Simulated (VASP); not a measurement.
# Na6S2ClO8F (Fm-3m) in VASP: electric field gradients with r2SCAN

Aim: the electric field gradients of Na6S2ClO8F with r2SCAN.

All numbers are computed with VASP 6.6.1; they aren't measurements. Logs are shortened: lines on timing, memory, paths and dates and some standing lists are left out, and cuts for length are marked.

### Step 1. The cell of the first run

The structure is cubic, space group Fm-3m (No. 225). Conventional cell: a = 10.071 Å, b = 10.071 Å, c = 10.071 Å, α = 90.00°, β = 90.00°, γ = 90.00°. Na (site symmetry 4mm) has 1 F at 2.25 Å and 4 O at 2.41 Å and 1 Cl at 2.79 Å within 3.0 Å. S (site symmetry -43m) has 4 O at 1.50 Å within 2.0 Å. Within 3.7 Å of Cl (site symmetry m-3m) lie 6 Na at 2.79 Å. O (site symmetry 3m) has 1 S at 1.50 Å within 2.0 Å. F (site symmetry m-3m) has 6 Na at 2.25 Å and 8 O at 2.87 Å within 3.0 Å.

### Step 2. Electric field gradients, r2SCAN

Input file POSCAR:

```
Na6S2ClO8F
1.0
    0.0000000000      5.0355000000      5.0355000000
    5.0355000000      0.0000000000      5.0355000000
    5.0355000000      5.0355000000      0.0000000000
Na S Cl O F
6 2 1 8 1
Direct
    0.7765375673      0.2234624327      0.2234624327
    0.2234624327      0.7765375673      0.2234624327
    0.2234624327      0.7765375673      0.7765375673
    0.7765375673      0.2234624327      0.7765375673
    0.2234624327      0.2234624327      0.7765375673
    0.7765375673      0.7765375673      0.2234624327
    0.2500000000      0.2500000000      0.2500000000
    0.7500000000      0.7500000000      0.7500000000
    0.5000000000      0.5000000000      0.5000000000
    0.1642685019      0.1642685019      0.1642685019
    0.4928055056      0.8357314981      0.8357314981
    0.1642685019      0.1642685019      0.5071944944
    0.8357314981      0.4928055056      0.8357314981
    0.5071944944      0.1642685019      0.1642685019
    0.8357314981      0.8357314981      0.8357314981
    0.1642685019      0.5071944944      0.1642685019
    0.8357314981      0.8357314981      0.4928055056
    0.0000000000      0.0000000000      0.0000000000
```

Input file INCAR.step1:

```
PREC     = Accurate       # precision mode
ENCUT    = 520            # plane-wave cutoff, eV
ISMEAR   = -1             # smearing method
SIGMA    = 0.02           # smearing width, eV
LREAL    = Auto         
LASPH    = True           # aspherical terms in the spheres
NELM     = 100            # most SCF steps
NBANDS   = 73             # bands
GGA      = PE             # functional
ALGO     = Normal         # electronic algorithm
EDIFF    = 1E-4           # SCF threshold, eV
LWAVE    = True           # write WAVECAR
LCHARG   = False          # write CHGCAR
```

Input file INCAR.step2:

```
PREC     = Accurate       # precision mode
ENCUT    = 520            # plane-wave cutoff, eV
EDIFF    = 1E-8           # SCF threshold, eV
ISMEAR   = -1             # smearing method
SIGMA    = 0.02           # smearing width, eV
LREAL    = Auto         
LASPH    = True           # aspherical terms in the spheres
NELM     = 100            # most SCF steps
ALGO     = Normal         # electronic algorithm
ISIF     = 2              # what is computed and relaxed
LWAVE    = False          # write WAVECAR
LCHARG   = False          # write CHGCAR
METAGGA  = R2SCAN         # meta-GGA
LMIXTAU  = True         
LEFG     = True         
NBANDS   = 73             # bands
ISTART   = 1
```

Input file KPOINTS:

```
regular mesh
0
Gamma
  4 4 4
```

Potentials or basis: VASP PAW PBE potentials, release 64 (Na_pv, S, Cl, O, F).

The run is started by

```sh
> cat potpaw_PBE.64/Na_pv/POTCAR potpaw_PBE.64/S/POTCAR potpaw_PBE.64/Cl/POTCAR potpaw_PBE.64/O/POTCAR potpaw_PBE.64/F/POTCAR > POTCAR
> cp INCAR.step1 INCAR
> mpirun -np 1 vasp_std > vasp.out
> cp INCAR.step2 INCAR
> mpirun -np 1 vasp_std > vasp.out
```

OUTCAR:

```text
PREC = Accurate
   ENCUT = 520
   EDIFF = 1E-8
   ISMEAR = -1
   LREAL = Auto
   LASPH = True
   NELM = 100
   ISIF = 2
   METAGGA = R2SCAN
   ISTART = 1

 ion  position               nearest neighbor table
   1  0.777  0.223  0.223-  18 2.25
   2  0.223  0.777  0.223-  18 2.25
   3  0.223  0.777  0.777-  18 2.25
   4  0.777  0.223  0.777-  18 2.25
   5  0.223  0.223  0.777-  18 2.25
   6  0.777  0.777  0.223-  18 2.25
   7  0.250  0.250  0.250-  10 1.50  12 1.50  14 1.50  16 1.50
   8  0.750  0.750  0.750-  15 1.50  13 1.50  11 1.50  17 1.50
   9  0.500  0.500  0.500-
  10  0.164  0.164  0.164-   7 1.50
  11  0.493  0.836  0.836-   8 1.50
  12  0.164  0.164  0.507-   7 1.50
  13  0.836  0.493  0.836-   8 1.50
  14  0.507  0.164  0.164-   7 1.50
  15  0.836  0.836  0.836-   8 1.50
  16  0.164  0.507  0.164-   7 1.50
  17  0.836  0.836  0.493-   8 1.50
  18  0.000  0.000  0.000-   1 2.25   2 2.25   3 2.25   4 2.25   5 2.25   6 2.25

  LATTYP: Found a face centered cubic cell.
 ALAT       =    10.0710000000

  Lattice vectors:

 A1 = (   0.0000000000,   5.0355000000,   5.0355000000)
 A2 = (   5.0355000000,   0.0000000000,   5.0355000000)
 A3 = (   5.0355000000,   5.0355000000,   0.0000000000)

Analysis of symmetry for initial positions (statically):
=====================================================================
 Subroutine PRICEL returns:
 Original cell was already a primitive cell.

 Routine SETGRP: Setting up the symmetry group for a
 face centered cubic supercell.

 Subroutine GETGRP returns: Found 48 space group operations
 (whereof 48 operations were pure point group operations)
 out of a pool of 48 trial point group operations.

The static configuration has the point symmetry O_h .

Analysis of symmetry for dynamics (positions and initial velocities):
=====================================================================
 Subroutine PRICEL returns:
 Original cell was already a primitive cell.

 Routine SETGRP: Setting up the symmetry group for a
 face centered cubic supercell.

 Subroutine GETGRP returns: Found 48 space group operations
 (whereof 48 operations were pure point group operations)
 out of a pool of 48 trial point group operations.

The dynamic configuration has the point symmetry O_h .

 Subroutine INISYM returns: Found 48 space group operations
 (whereof 48 operations are pure point group operations),
 and found     1 'primitive' translations

----------------------------------------------------------------------------------------

                                     Primitive cell

  volume of cell :     255.3629

  direct lattice vectors                    reciprocal lattice vectors
     0.000000000  5.035500000  5.035500000    -0.099295005  0.099295005  0.099295005
     5.035500000  0.000000000  5.035500000     0.099295005 -0.099295005  0.099295005
     5.035500000  5.035500000  0.000000000     0.099295005  0.099295005 -0.099295005

  length of vectors
     7.121272393  7.121272393  7.121272393     0.171983994  0.171983994  0.171983994

  position of ions in fractional coordinates (direct lattice)
     0.776537567  0.223462433  0.223462433
     0.223462433  0.776537567  0.223462433
     0.223462433  0.776537567  0.776537567
     0.776537567  0.223462433  0.776537567
     0.223462433  0.223462433  0.776537567
     0.776537567  0.776537567  0.223462433
[... 10 lines left out ...]
     0.835731498  0.835731498  0.492805506
     0.000000000  0.000000000  0.000000000

  ion indices of the primitive-cell ions
   primitive index   ion index
                 1           1
                 2           2
                 3           3
                 4           4
                 5           5
                 6           6
[... 10 lines left out ...]
                17          17
                18          18

----------------------------------------------------------------------------------------

[... 45 lines left out ...]
   ICHARG =      0    charge: 1-file 2-atom 10-const
   ISPIN  =      1    spin polarized calculation?
   LNONCOLLINEAR =      F non collinear calculations
   LSORBIT =      F    spin-orbit coupling
   LASPH  =      T    aspherical Exc in radial PAW
   ENCUT  =  520.0 eV  38.22 Ry    6.18 a.u.  13.24 13.24 13.24*2*pi/ulx,y,z
   NELM   =    100;   NELMIN=  2; NELMDL=  0     # of ELM steps
   EDIFF  = 0.1E-07   stopping-criterion for ELM
   LREAL  =      T    real-space projection
   EDIFFG = 0.1E-06   stopping-criterion for IOM
   NSW    =      0    number of steps for IOM
   IBRION =     -1    ionic relax: 0-MD 1-quasi-New 2-CG
   NFREE  =      0    steps in history (QN), initial steepest desc. (CG)
   ISIF   =      2    stress and relaxation
   ISYM   =      2    0-nonsym 1-usesym 2-fastsym
   POTIM  = 0.5000    time-step for ionic-motion
   TEBEG  =    0.0;   TEEND  =   0.0 temperature during run
   PSTRESS=    0.0 pullay stress
   NELECT =     116.0000    total number of electrons
   NUPDOWN=      -1.0000    fix difference up-down
   EMIN   =  10.00;   EMAX   =-10.00  energy-range for DOS
   EFERMI =   0.00;   METHOD = LEGACY
   ISMEAR =    -1;   SIGMA  =   0.02  broadening in eV -4-tet -1-fermi 0-gaus
   EFERMI_NEDOS =   21; number of points for ismear=-14 and -15
   IALGO  =     38    algorithm
   IMIX   =      4    mixing-type and parameters
     AMIX     =   0.40;   BMIX     =  1.00
     AMIX_MAG =   1.60;   BMIX_MAG =  1.00
  volume/ion in A,a.u.               =      14.19        95.74
  Fermi-wavevector in a.u.,A,eV,Ry     =   1.258466  2.378156 21.548053  1.583737
  Thomas-Fermi vector in A             =   2.392074
   LORBIT       =      0    0 simple, 1 ext, 2 COOP (PROOUT), +10 PAW based schemes
   METAGGA = R2SCAN    functional components
   LHFCALC =     F    Hartree Fock is set to
   AEXX    =    0.0000 exact exchange contribution
   IVDW    =     0    specifies the selected vdW correction
   LEPSILON=     F    determine dielectric tensor
   LRPA    =     F    only Hartree local field effects (RPA)
 non-spin polarized calculation
  energy-cutoff  :      520.00
  volume of cell :      255.36
 maximum number of plane-waves:      6918
 NGX is ok and might be reduce to    54
   NGX = 27   NGY = 27   NGZ = 27

 number of electron     116.0000031 magnetization

 Free energy of the ion-electron system (eV)
  ---------------------------------------------------
  ext. energy  EPLUGINS =         0.00000000
  ---------------------------------------------------
  free energy    TOTEN  =      -132.41529015 eV

  energy without entropy =     -132.41529015  energy(sigma->0) =     -132.41529015

 E-fermi :   0.0892     XC(G=0):  -9.3804

 val. band max:       -0.3874744505   @ k =   0.5000   0.5000   0.0000
 cond. band min:       5.1843747640   @ k =   0.0000   0.0000   0.0000
 fundamental gap:      5.5718492144
 Fermi energy:         0.0892323833

 k-point     1 :       0.0000    0.0000    0.0000
  band No.  band energies     occupation
      1     -23.8478      2.00000
      2     -23.8059      2.00000
      3     -22.3604      2.00000
      4     -21.7764      2.00000
      5     -21.7764      2.00000
      6     -21.7764      2.00000
[... 573 lines left out ...]
     69       9.7554      0.00000
     70       9.7554      0.00000
 [bands above 70 left out]

------------------------ aborting loop because EDIFF is reached ----------------------------------------

  FORCE on cell =-STRESS in cart. coord.  units (eV):
  Direction    XX          YY          ZZ          XY          YZ          ZX
  --------------------------------------------------------------------------------------
  -------------------------------------------------------------------------------------
  Total       -4.2975800     -4.2975800     -4.2975800     -0.0000000      0.0000000     -0.0000000
  in kB      -26.9635308    -26.9635308    -26.9635308     -0.0000000      0.0000000     -0.0000000
  external PRESSURE =     -26.9635308 kB  Pullay stress =       0.0000000 kB

 VOLUME and BASIS-vectors are now :
 -----------------------------------------------------------------------------
  energy-cutoff  :      520.00
  volume of cell :      255.36
      direct lattice vectors                 reciprocal lattice vectors
     0.000000000  5.035500000  5.035500000    -0.099295005  0.099295005  0.099295005
     5.035500000  0.000000000  5.035500000     0.099295005 -0.099295005  0.099295005
     5.035500000  5.035500000  0.000000000     0.099295005  0.099295005 -0.099295005

 POSITION                                       TOTAL-FORCE (eV/Angst)
 -----------------------------------------------------------------------------------
      2.25049      5.03550      5.03550        -0.185790     -0.000000      0.000000
      5.03550      2.25049      5.03550        -0.000000     -0.185790      0.000000
      7.82051      5.03550      5.03550         0.185790     -0.000000      0.000000
      5.03550      7.82051      5.03550        -0.000000      0.185790      0.000000
      5.03550      5.03550      2.25049        -0.000000     -0.000000     -0.185790
      5.03550      5.03550      7.82051        -0.000000     -0.000000      0.185790
[... 10 lines left out ...]
      6.68985      6.68985      8.41665         0.435624      0.435624     -0.435624
      0.00000      0.00000      0.00000        -0.000000     -0.000000      0.000000
 -----------------------------------------------------------------------------------
    total drift:                                0.000000      0.000000      0.000000

  FREE ENERGIE OF THE ION-ELECTRON SYSTEM (eV)
  ---------------------------------------------------
  free  energy   TOTEN  =      -132.4152901506 eV

  energy  without entropy=     -132.4152901506  energy(sigma->0) =     -132.41529015

 Electric field gradients (V/A^2)
---------------------------------------------------------------------
 ion       V_xx      V_yy      V_zz      V_xy      V_xz      V_yz
---------------------------------------------------------------------
   1      -1.681     0.840     0.840    -0.002    -0.002     0.000
   2       0.840    -1.681     0.840    -0.002     0.000    -0.002
   3      -1.681     0.840     0.840    -0.002    -0.002     0.000
   4       0.840    -1.681     0.840    -0.002     0.000    -0.002
   5       0.840     0.840    -1.681     0.000    -0.002    -0.002
   6       0.840     0.840    -1.681     0.000    -0.002    -0.002
[... 10 lines left out ...]
  17      -0.000    -0.000     0.000    70.023   -70.021   -70.021
  18      -0.000    -0.000    -0.000     0.004     0.004     0.004
---------------------------------------------------------------------

 Electric field gradients after diagonalization (V/A^2)
 (convention: |V_zz| > |V_xx| > |V_yy|)
----------------------------------------------------------------------
 ion       V_xx      V_yy      V_zz     asymmetry (V_yy - V_xx)/ V_zz
----------------------------------------------------------------------
   1       0.841     0.840    -1.681       0.001
   2       0.841     0.840    -1.681       0.001
   3       0.841     0.840    -1.681       0.001
   4       0.841     0.840    -1.681       0.001
   5       0.841     0.840    -1.681       0.001
   6       0.841     0.840    -1.681       0.001
[... 10 lines left out ...]
  17     -70.023   -70.020   140.044       0.000
  18      -0.004    -0.004     0.008       0.000
----------------------------------------------------------------------

           NMR quadrupolar parameters

 Cq : quadrupolar parameter    Cq=e*Q*V_zz/h
 eta: asymmetry parameters     (V_yy - V_xx)/ V_zz
 Q  : nuclear electric quadrupole moment in mb (millibarn)
----------------------------------------------------------------------
 ion       Cq(MHz)       eta       Q (mb)
----------------------------------------------------------------------
   1      -0.004       0.001       1.000
   2      -0.004       0.001       1.000
   3      -0.004       0.001       1.000
   4      -0.004       0.001       1.000
   5      -0.004       0.001       1.000
   6      -0.004       0.001       1.000
[... 10 lines left out ...]
  17       0.339       0.000       1.000
  18       0.000       0.000       1.000
----------------------------------------------------------------------
```

Wall time 37 min (1 thread of AMD EPYC 7R43 (Zen 3), shared host); peak memory 0.44 GiB.

Results:

| Property | Result |
| --- | --- |
| Free energy | -132.4153 eV |
| Pressure | -2.7 GPa |
| Largest force | 0.755 eV/Å |
| Band gap on the k mesh | 5.57 eV |
| Largest electric field gradient by atom | Na -1.7; S -0.0; Cl -0.0; O +140.0; F +0.0 V/Å² |

Forces on the atoms (eV/Å):
```
Na  -0.186  0.000  0.000
Na   0.000 -0.186  0.000
Na   0.186  0.000  0.000
Na   0.000  0.186  0.000
Na   0.000  0.000 -0.186
Na   0.000  0.000  0.186
S    0.000  0.000  0.000
S    0.000  0.000  0.000
Cl   0.000  0.000  0.000
O    0.436  0.436  0.436
O   -0.436  0.436  0.436
O   -0.436 -0.436  0.436
O    0.436 -0.436  0.436
O    0.436 -0.436 -0.436
O   -0.436 -0.436 -0.436
O   -0.436  0.436 -0.436
O    0.436  0.436 -0.436
F    0.000  0.000  0.000
```

Electric field gradients, principal values (V/Å²):
| atom | least | middle | greatest (by size) |
| --- | --- | --- | --- |
| 1 Na | 0.840 | 0.841 | -1.681 |
| 2 Na | 0.840 | 0.841 | -1.681 |
| 3 Na | 0.840 | 0.841 | -1.681 |
| 4 Na | 0.840 | 0.841 | -1.681 |
| 5 Na | 0.840 | 0.841 | -1.681 |
| 6 Na | 0.840 | 0.841 | -1.681 |
| 7 S | -0.001 | -0.001 | 0.001 |
| 8 S | -0.001 | -0.001 | 0.001 |
| 9 Cl | 0.000 | 0.000 | -0.001 |
| 10 O | -70.022 | -70.022 | 140.045 |
| 11 O | -70.020 | -70.023 | 140.044 |
| 12 O | -70.020 | -70.023 | 140.044 |
| 13 O | -70.020 | -70.023 | 140.044 |
| 14 O | -70.020 | -70.023 | 140.044 |
| 15 O | -70.022 | -70.022 | 140.045 |
| 16 O | -70.020 | -70.023 | 140.044 |
| 17 O | -70.020 | -70.023 | 140.044 |
| 18 F | -0.004 | -0.004 | 0.008 |

Caveat: without QUAD_EFG the Cq values of the log hold for a quadrupole moment of 1 mb, not for the nuclei; the PAW data sets were made with another functional, which shifts forces and pressure a little.
